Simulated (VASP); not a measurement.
# CrPbO3 (Pm-3m) in VASP: a series of runs

Runs on CrPbO3. Level: PBEsol+U. Tasks: single point.

Everything below comes from runs of VASP 6.6.1. Logs are shortened: lines on timing, memory, paths and dates and some standing lists are left out, and cuts for length are marked.

## (1) The cell of the first run

Symmetry: Pm-3m, No. 221, cubic system. Conventional cell: a = 3.917 Å, b = 3.917 Å, c = 3.917 Å, α = 90.00°, β = 90.00°, γ = 90.00°. Within 2.6 Å of Cr (site symmetry m-3m) lie 6 O at 1.96 Å. Within 3.7 Å of Pb (site symmetry m-3m) lie 12 O at 2.77 Å and 8 Cr at 3.39 Å. O (site symmetry 4/mmm) has 2 Cr at 1.96 Å within 2.6 Å.

## (2) Single point, PBEsol+U, collinear spin, ferromagnetic start

File INCAR:

```
SYSTEM = CrPbO3
PREC = Accurate
ENCUT = 600
EDIFF = 1E-6
ISMEAR = -1
SIGMA = 0.1
LREAL = .FALSE.
LASPH = .TRUE.
NELM = 200
ALGO = Normal
ISIF = 2
LWAVE = .FALSE.
LCHARG = .FALSE.
ISPIN = 2
MAGMOM = 2.1 0 0 0 0
LORBIT = 11
LMAXMIX = 4
LDAU = .TRUE.
LDAUTYPE = 2
LDAUL = 2 -1 -1
LDAUU = 1.5 0 0
LDAUJ = 0 0 0
LDAUPRINT = 1
GGA = PS
NBANDS = 34
GGA_COMPAT = .FALSE.
```

File KPOINTS:

```
regular mesh
0
G
  6 6 6
  0 0 0
```

File POSCAR:

```
CrPbO3
1.0
    3.9170570000      0.0000000000      0.0000000000
    0.0000000000      3.9170570000      0.0000000000
    0.0000000000      0.0000000000      3.9170570000
Cr Pb O
1 1 3
Direct
    0.0000000000      0.0000000000      0.0000000000
    0.5000000000      0.5000000000      0.5000000000
    0.0000000000      0.0000000000      0.5000000000
    0.0000000000      0.5000000000      0.0000000000
    0.5000000000      0.0000000000      0.0000000000
```

Potentials or basis: VASP PAW PBE potentials, release 64 (Cr_pv, Pb_d, O).

Started as:

```sh
cat potpaw_PBE.64/Cr_pv/POTCAR potpaw_PBE.64/Pb_d/POTCAR potpaw_PBE.64/O/POTCAR > POTCAR
mpirun -np 1 vasp_std > vasp.out
```

OUTCAR:

```text
SYSTEM = CrPbO3
   PREC = Accurate
   ENCUT = 600
   EDIFF = 1E-6
   ISMEAR = -1
   LREAL = .FALSE.
   LASPH = .TRUE.
   NELM = 200
   ISIF = 2
   ISPIN = 2
   LORBIT = 11
   GGA = PS

 ion  position               nearest neighbor table
   1  0.000  0.000  0.000-   3 1.96   4 1.96   5 1.96   3 1.96   4 1.96   5 1.96   2 3.39   2 3.39
                             2 3.39   2 3.39   2 3.39   2 3.39   2 3.39   2 3.39
   2  0.500  0.500  0.500-   3 2.77   4 2.77   5 2.77   4 2.77   5 2.77   3 2.77   5 2.77   5 2.77
                             3 2.77   4 2.77   4 2.77   3 2.77   1 3.39   1 3.39   1 3.39   1 3.39
   3  0.000  0.000  0.500-   1 1.96   1 1.96   2 2.77   2 2.77   2 2.77   2 2.77
   4  0.000  0.500  0.000-   1 1.96   1 1.96   2 2.77   2 2.77   2 2.77   2 2.77
   5  0.500  0.000  0.000-   1 1.96   1 1.96   2 2.77   2 2.77   2 2.77   2 2.77

  LATTYP: Found a simple cubic cell.
 ALAT       =     3.9170570000

  Lattice vectors:

 A1 = (   3.9170570000,   0.0000000000,   0.0000000000)
 A2 = (   0.0000000000,   3.9170570000,   0.0000000000)
 A3 = (   0.0000000000,   0.0000000000,   3.9170570000)

Analysis of symmetry for initial positions (statically):
=====================================================================
 Subroutine PRICEL returns:
 Original cell was already a primitive cell.

 Routine SETGRP: Setting up the symmetry group for a
 simple cubic supercell.

 Subroutine GETGRP returns: Found 48 space group operations
 (whereof 48 operations were pure point group operations)
 out of a pool of 48 trial point group operations.

The static configuration has the point symmetry O_h .

Analysis of symmetry for dynamics (positions and initial velocities):
=====================================================================
 Subroutine PRICEL returns:
 Original cell was already a primitive cell.

 Routine SETGRP: Setting up the symmetry group for a
 simple cubic supercell.

 Subroutine GETGRP returns: Found 48 space group operations
 (whereof 48 operations were pure point group operations)
 out of a pool of 48 trial point group operations.

The dynamic configuration has the point symmetry O_h .

Analysis of structural, dynamic, and magnetic symmetry:
=====================================================================
 Subroutine PRICEL returns:
 Original cell was already a primitive cell.

 Routine SETGRP: Setting up the symmetry group for a
 simple cubic supercell.

 Subroutine GETGRP returns: Found 48 space group operations
 (whereof 48 operations were pure point group operations)
 out of a pool of 48 trial point group operations.

The overall configuration has the point symmetry O_h .

 Subroutine INISYM returns: Found 48 space group operations
 (whereof 48 operations are pure point group operations),
 and found     1 'primitive' translations

----------------------------------------------------------------------------------------

                                     Primitive cell

  volume of cell :      60.1007

  direct lattice vectors                    reciprocal lattice vectors
     3.917057000  0.000000000  0.000000000     0.255293706  0.000000000  0.000000000
     0.000000000  3.917057000  0.000000000     0.000000000  0.255293706  0.000000000
     0.000000000  0.000000000  3.917057000     0.000000000  0.000000000  0.255293706

  length of vectors
     3.917057000  3.917057000  3.917057000     0.255293706  0.255293706  0.255293706

  position of ions in fractional coordinates (direct lattice)
     0.000000000  0.000000000  0.000000000
     0.500000000  0.500000000  0.500000000
     0.000000000  0.000000000  0.500000000
     0.000000000  0.500000000  0.000000000
     0.500000000  0.000000000  0.000000000

  ion indices of the primitive-cell ions
   primitive index   ion index
                 1           1
                 2           2
                 3           3
                 4           4
                 5           5

----------------------------------------------------------------------------------------

 KPOINTS: regular mesh

Automatic generation of k-mesh.
 Grid dimensions read from file:
 generate k-points for:    6    6    6

 Generating k-lattice:

  Cartesian coordinates                     Fractional coordinates (reciprocal lattice)
     0.042548951  0.000000000  0.000000000     0.166666667  0.000000000  0.000000000
     0.000000000  0.042548951  0.000000000     0.000000000  0.166666667  0.000000000
     0.000000000  0.000000000  0.042548951     0.000000000  0.000000000  0.166666667

  Length of vectors
[... 44 lines left out ...]
   ISPIN  =      2    spin polarized calculation?
   LNONCOLLINEAR =      F non collinear calculations
   LSORBIT =      F    spin-orbit coupling
   LASPH  =      T    aspherical Exc in radial PAW
   ENCUT  =  600.0 eV  44.10 Ry    6.64 a.u.   7.82  7.82  7.82*2*pi/ulx,y,z
   NELM   =    200;   NELMIN=  2; NELMDL= -5     # of ELM steps
   EDIFF  = 0.1E-05   stopping-criterion for ELM
   LREAL  =      F    real-space projection
   EDIFFG = 0.1E-04   stopping-criterion for IOM
   NSW    =      0    number of steps for IOM
   IBRION =     -1    ionic relax: 0-MD 1-quasi-New 2-CG
   NFREE  =      0    steps in history (QN), initial steepest desc. (CG)
   ISIF   =      2    stress and relaxation
   ISYM   =      2    0-nonsym 1-usesym 2-fastsym
   POTIM  = 0.5000    time-step for ionic-motion
   TEBEG  =    0.0;   TEEND  =   0.0 temperature during run
   PSTRESS=    0.0 pullay stress
   NELECT =      44.0000    total number of electrons
   NUPDOWN=      -1.0000    fix difference up-down
   EMIN   =  10.00;   EMAX   =-10.00  energy-range for DOS
   EFERMI =   0.00;   METHOD = LEGACY
   ISMEAR =    -1;   SIGMA  =   0.10  broadening in eV -4-tet -1-fermi 0-gaus
   EFERMI_NEDOS =   21; number of points for ismear=-14 and -15
   IALGO  =     38    algorithm
   IMIX   =      4    mixing-type and parameters
     AMIX     =   0.40;   BMIX     =  1.00
     AMIX_MAG =   1.60;   BMIX_MAG =  1.00
  volume/ion in A,a.u.               =      12.02        81.12
  Fermi-wavevector in a.u.,A,eV,Ry     =   1.475477  2.788248 29.620331  2.177033
  Thomas-Fermi vector in A             =   2.590122
   LORBIT       =     11    0 simple, 1 ext, 2 COOP (PROOUT), +10 PAW based schemes
 LDA+U is selected, type is set to LDAUTYPE =  2
   angular momentum for each species LDAUL =     2   -1   -1
   U (eV)           for each species LDAUU =   1.5  0.0  0.0
   J (eV)           for each species LDAUJ =   0.0  0.0  0.0
   GGA     = PS    functional components
   LHFCALC =     F    Hartree Fock is set to
   AEXX    =    0.0000 exact exchange contribution
   IVDW    =     0    specifies the selected vdW correction
   LEPSILON=     F    determine dielectric tensor
   LRPA    =     F    only Hartree local field effects (RPA)
 spin polarized calculation
  energy-cutoff  :      600.00
  volume of cell :       60.10
 maximum number of plane-waves:      2028
 NGX is ok and might be reduce to    32
   NGX = 15   NGY = 15   NGZ = 15

atom =   1  type =  1  l = 2

 onsite density matrix

spin component  1

  0.7863 -0.0000 -0.0000 -0.0000  0.0000
 -0.0000  0.7863 -0.0000 -0.0000  0.0000
 -0.0000 -0.0000  0.3575 -0.0000 -0.0000
 -0.0000 -0.0000 -0.0000  0.7863 -0.0000
  0.0000  0.0000 -0.0000 -0.0000  0.3575

spin component  2

  0.1131  0.0000  0.0000 -0.0000 -0.0000
  0.0000  0.1131  0.0000  0.0000 -0.0000
  0.0000  0.0000  0.2852  0.0000  0.0000
 -0.0000  0.0000  0.0000  0.1131  0.0000
 -0.0000 -0.0000  0.0000  0.0000  0.2852

 occupancies and eigenvectors

  o =  0.1131  v =  0.0000  0.0000  0.0000  0.0000  0.0000  0.0000  0.0664 -0.0000 -0.9978 -0.0000      0.0000  0.0000  0.0000  0.0000  0.0000  0.0000  0.0000  0.0000  0.0000  0.0000
  o =  0.1131  v =  0.0000  0.0000  0.0000  0.0000  0.0000  0.0000 -0.9978  0.0000 -0.0664 -0.0000      0.0000  0.0000  0.0000  0.0000  0.0000  0.0000  0.0000  0.0000  0.0000  0.0000
  o =  0.1131  v =  0.0000  0.0000  0.0000  0.0000  0.0000  1.0000  0.0000  0.0000  0.0000  0.0000      0.0000  0.0000  0.0000  0.0000  0.0000  0.0000  0.0000  0.0000  0.0000  0.0000
  o =  0.2852  v =  0.0000  0.0000  0.0000  0.0000  0.0000  0.0000 -0.0000 -0.4895 -0.0000  0.8720      0.0000  0.0000  0.0000  0.0000  0.0000  0.0000  0.0000  0.0000  0.0000  0.0000
  o =  0.2852  v =  0.0000  0.0000  0.0000  0.0000  0.0000  0.0000  0.0000  0.8720 -0.0000  0.4895      0.0000  0.0000  0.0000  0.0000  0.0000  0.0000  0.0000  0.0000  0.0000  0.0000
  o =  0.3575  v =  0.0000 -0.0000 -0.1097  0.0000 -0.9940  0.0000  0.0000  0.0000  0.0000  0.0000      0.0000  0.0000  0.0000  0.0000  0.0000  0.0000  0.0000  0.0000  0.0000  0.0000
  o =  0.3575  v =  0.0000 -0.0000  0.9940 -0.0000 -0.1097  0.0000  0.0000  0.0000  0.0000  0.0000      0.0000  0.0000  0.0000  0.0000  0.0000  0.0000  0.0000  0.0000  0.0000  0.0000
  o =  0.7863  v =  1.0000  0.0000  0.0000  0.0000  0.0000  0.0000  0.0000  0.0000  0.0000  0.0000      0.0000  0.0000  0.0000  0.0000  0.0000  0.0000  0.0000  0.0000  0.0000  0.0000
  o =  0.7863  v =  0.0000  0.8862  0.0000 -0.4633  0.0000  0.0000  0.0000  0.0000  0.0000  0.0000      0.0000  0.0000  0.0000  0.0000  0.0000  0.0000  0.0000  0.0000  0.0000  0.0000
  o =  0.7863  v =  0.0000  0.4633  0.0000  0.8862  0.0000  0.0000  0.0000  0.0000  0.0000  0.0000      0.0000  0.0000  0.0000  0.0000  0.0000  0.0000  0.0000  0.0000  0.0000  0.0000

 number of electron      43.9999982 magnetization       2.0010055

 Free energy of the ion-electron system (eV)
  ---------------------------------------------------
  ext. energy  EPLUGINS =         0.00000000
  ---------------------------------------------------
  free energy    TOTEN  =       -36.31769197 eV

  energy without entropy =      -36.23813146  energy(sigma->0) =      -36.27791172

 E-fermi :   6.3637     XC(G=0): -11.9503

 val. band max:        6.3420772873   @ k =   0.5000   0.3333   0.1667
 cond. band min:       6.3682639860   @ k =   0.5000   0.3333   0.3333
 fundamental gap:      0.0261866987
 Fermi energy:         6.3636997401

 spin component 1

 k-point     1 :       0.0000    0.0000    0.0000
  band No.  band energies     occupation
      1     -38.2560      1.00000
      2     -38.2559      1.00000
      3     -38.2559      1.00000
      4     -12.2059      1.00000
      5     -10.7788      1.00000
      6     -10.7788      1.00000
[... 729 lines left out ...]
     33      16.8578      0.00000
     34      21.0383      0.00000
 Fermi energy:         6.3636997401

 spin component 2

 k-point     1 :       0.0000    0.0000    0.0000
  band No.  band energies     occupation
      1     -35.9569      1.00000
      2     -35.9569      1.00000
      3     -35.9568      1.00000
      4     -12.2651      1.00000
      5     -10.8556      1.00000
      6     -10.8556      1.00000
[... 729 lines left out ...]
     33      17.1371      0.00000
     34      21.3170      0.00000

------------------------ aborting loop because EDIFF is reached ----------------------------------------

  FORCE on cell =-STRESS in cart. coord.  units (eV):
  Direction    XX          YY          ZZ          XY          YZ          ZX
  --------------------------------------------------------------------------------------
  -------------------------------------------------------------------------------------
  Total       -3.8633549     -3.8633549     -3.8633549     -0.0000000     -0.0000000     -0.0000000
  in kB     -102.9901079   -102.9901079   -102.9901079     -0.0000000     -0.0000000     -0.0000000
  external PRESSURE =    -102.9901079 kB  Pullay stress =       0.0000000 kB

 VOLUME and BASIS-vectors are now :
 -----------------------------------------------------------------------------
  energy-cutoff  :      600.00
  volume of cell :       60.10
      direct lattice vectors                 reciprocal lattice vectors
     3.917057000  0.000000000  0.000000000     0.255293706  0.000000000  0.000000000
     0.000000000  3.917057000  0.000000000     0.000000000  0.255293706  0.000000000
     0.000000000  0.000000000  3.917057000     0.000000000  0.000000000  0.255293706

 POSITION                                       TOTAL-FORCE (eV/Angst)
 -----------------------------------------------------------------------------------
      0.00000      0.00000      0.00000         0.000000      0.000000      0.000000
      1.95853      1.95853      1.95853         0.000000      0.000000      0.000000
      0.00000      0.00000      1.95853         0.000000      0.000000      0.000000
      0.00000      1.95853      0.00000         0.000000      0.000000      0.000000
      1.95853      0.00000      0.00000         0.000000      0.000000      0.000000
 -----------------------------------------------------------------------------------
    total drift:                                0.000000      0.000000     -0.000000

  FREE ENERGIE OF THE ION-ELECTRON SYSTEM (eV)
  ---------------------------------------------------
  free  energy   TOTEN  =       -36.3176919730 eV

  energy  without entropy=      -36.2381314599  energy(sigma->0) =      -36.27791172

 total charge

# of ion       s       p       d       tot
------------------------------------------
    1        0.318   6.393   3.949  10.661
    2        1.493   0.362   9.862  11.718
    3        1.562   3.390   0.000   4.952
    4        1.562   3.390   0.000   4.952
    5        1.562   3.390   0.000   4.952
--------------------------------------------------
tot          6.497  16.926  13.812  37.234

 magnetization (x)

# of ion       s       p       d       tot
------------------------------------------
    1        0.009   0.015   2.162   2.185
    2       -0.037   0.014  -0.001  -0.024
    3       -0.002  -0.075   0.000  -0.077
    4       -0.002  -0.075   0.000  -0.077
    5       -0.002  -0.075   0.000  -0.077
--------------------------------------------------
tot         -0.035  -0.196   2.160   1.930
```

Wall time 51 s (1 thread of AMD EPYC 9R45 (Zen 5), shared host); peak memory 0.22 GiB.

What came out:

| Quantity | Value |
| --- | --- |
| Free energy | -36.3177 eV |
| Pressure | -10.3 GPa |
| Band gap on the k mesh | zero (filled and empty bands overlap) |
| Net moment | 2.00 μB per cell |
| Site moments | Cr +2.19; Pb -0.02; O -0.08 μB |
| Valence electrons inside the program's atomic spheres | Cr 10.66; Pb 11.72; O 4.95 |

Levels at points of the mesh, in eV from the Fermi level:
Spin up:
| k point | band 21 | band 22 | band 23 | band 24 | band 25 | band 26 |
| --- | --- | --- | --- | --- | --- | --- |
| (0.00, 0.00, 0.00) | -1.84 | -1.49 | -1.49 | -1.49 | 0.62 | 0.62 |
| (0.50, 0.00, 0.00) | -1.39 | -0.29 | 0.01 | 0.01 | 0.62 | 2.27 |
| (0.50, 0.50, 0.00) | -0.65 | 0.16 | 0.16 | 0.79 | 1.57 | 4.72 |
| (0.50, 0.50, 0.50) | -0.69 | -0.17 | -0.17 | -0.17 | 4.73 | 4.73 |
Spin down:
| k point | band 17 | band 18 | band 19 | band 20 | band 21 | band 22 | band 23 | band 24 | band 25 | band 26 |
| --- | --- | --- | --- | --- | --- | --- | --- | --- | --- | --- |
| (0.00, 0.00, 0.00) | -1.93 | -1.93 | -1.61 | -1.61 | -1.61 | 1.36 | 1.36 | 1.36 | 2.15 | 2.15 |
| (0.50, 0.00, 0.00) | -3.50 | -2.16 | -1.50 | -1.50 | -0.36 | 1.37 | 2.15 | 2.46 | 2.73 | 2.73 |
| (0.50, 0.50, 0.00) | -3.16 | -2.95 | -2.95 | -1.72 | -0.76 | 2.74 | 2.74 | 2.96 | 3.29 | 4.74 |
| (0.50, 0.50, 0.50) | -4.81 | -4.81 | -0.81 | -0.81 | -0.81 | 2.98 | 2.98 | 2.98 | 5.74 | 5.74 |

Eigenvalues of the final occupation matrices:
```
    site  spin  trace               eigenvalues
site 1 d     1   3.07  0.36 0.36 0.79 0.79 0.79
site 1 d     2   0.91  0.11 0.11 0.11 0.29 0.29
```

Caveat: the cell stands under tension; the PAW data sets were made with another functional, which shifts forces and pressure a little; spin-orbit coupling is left out, which moves the levels of the heavy elements; a cell with one magnetic atom can't hold antiferromagnetic order, which such compounds often take. The state reached can hang on the start; a lower one may exist.

(Continued in part 2 of 3.)

The gap in the log of VASP goes by the Fermi energy; the results here count the filled bands.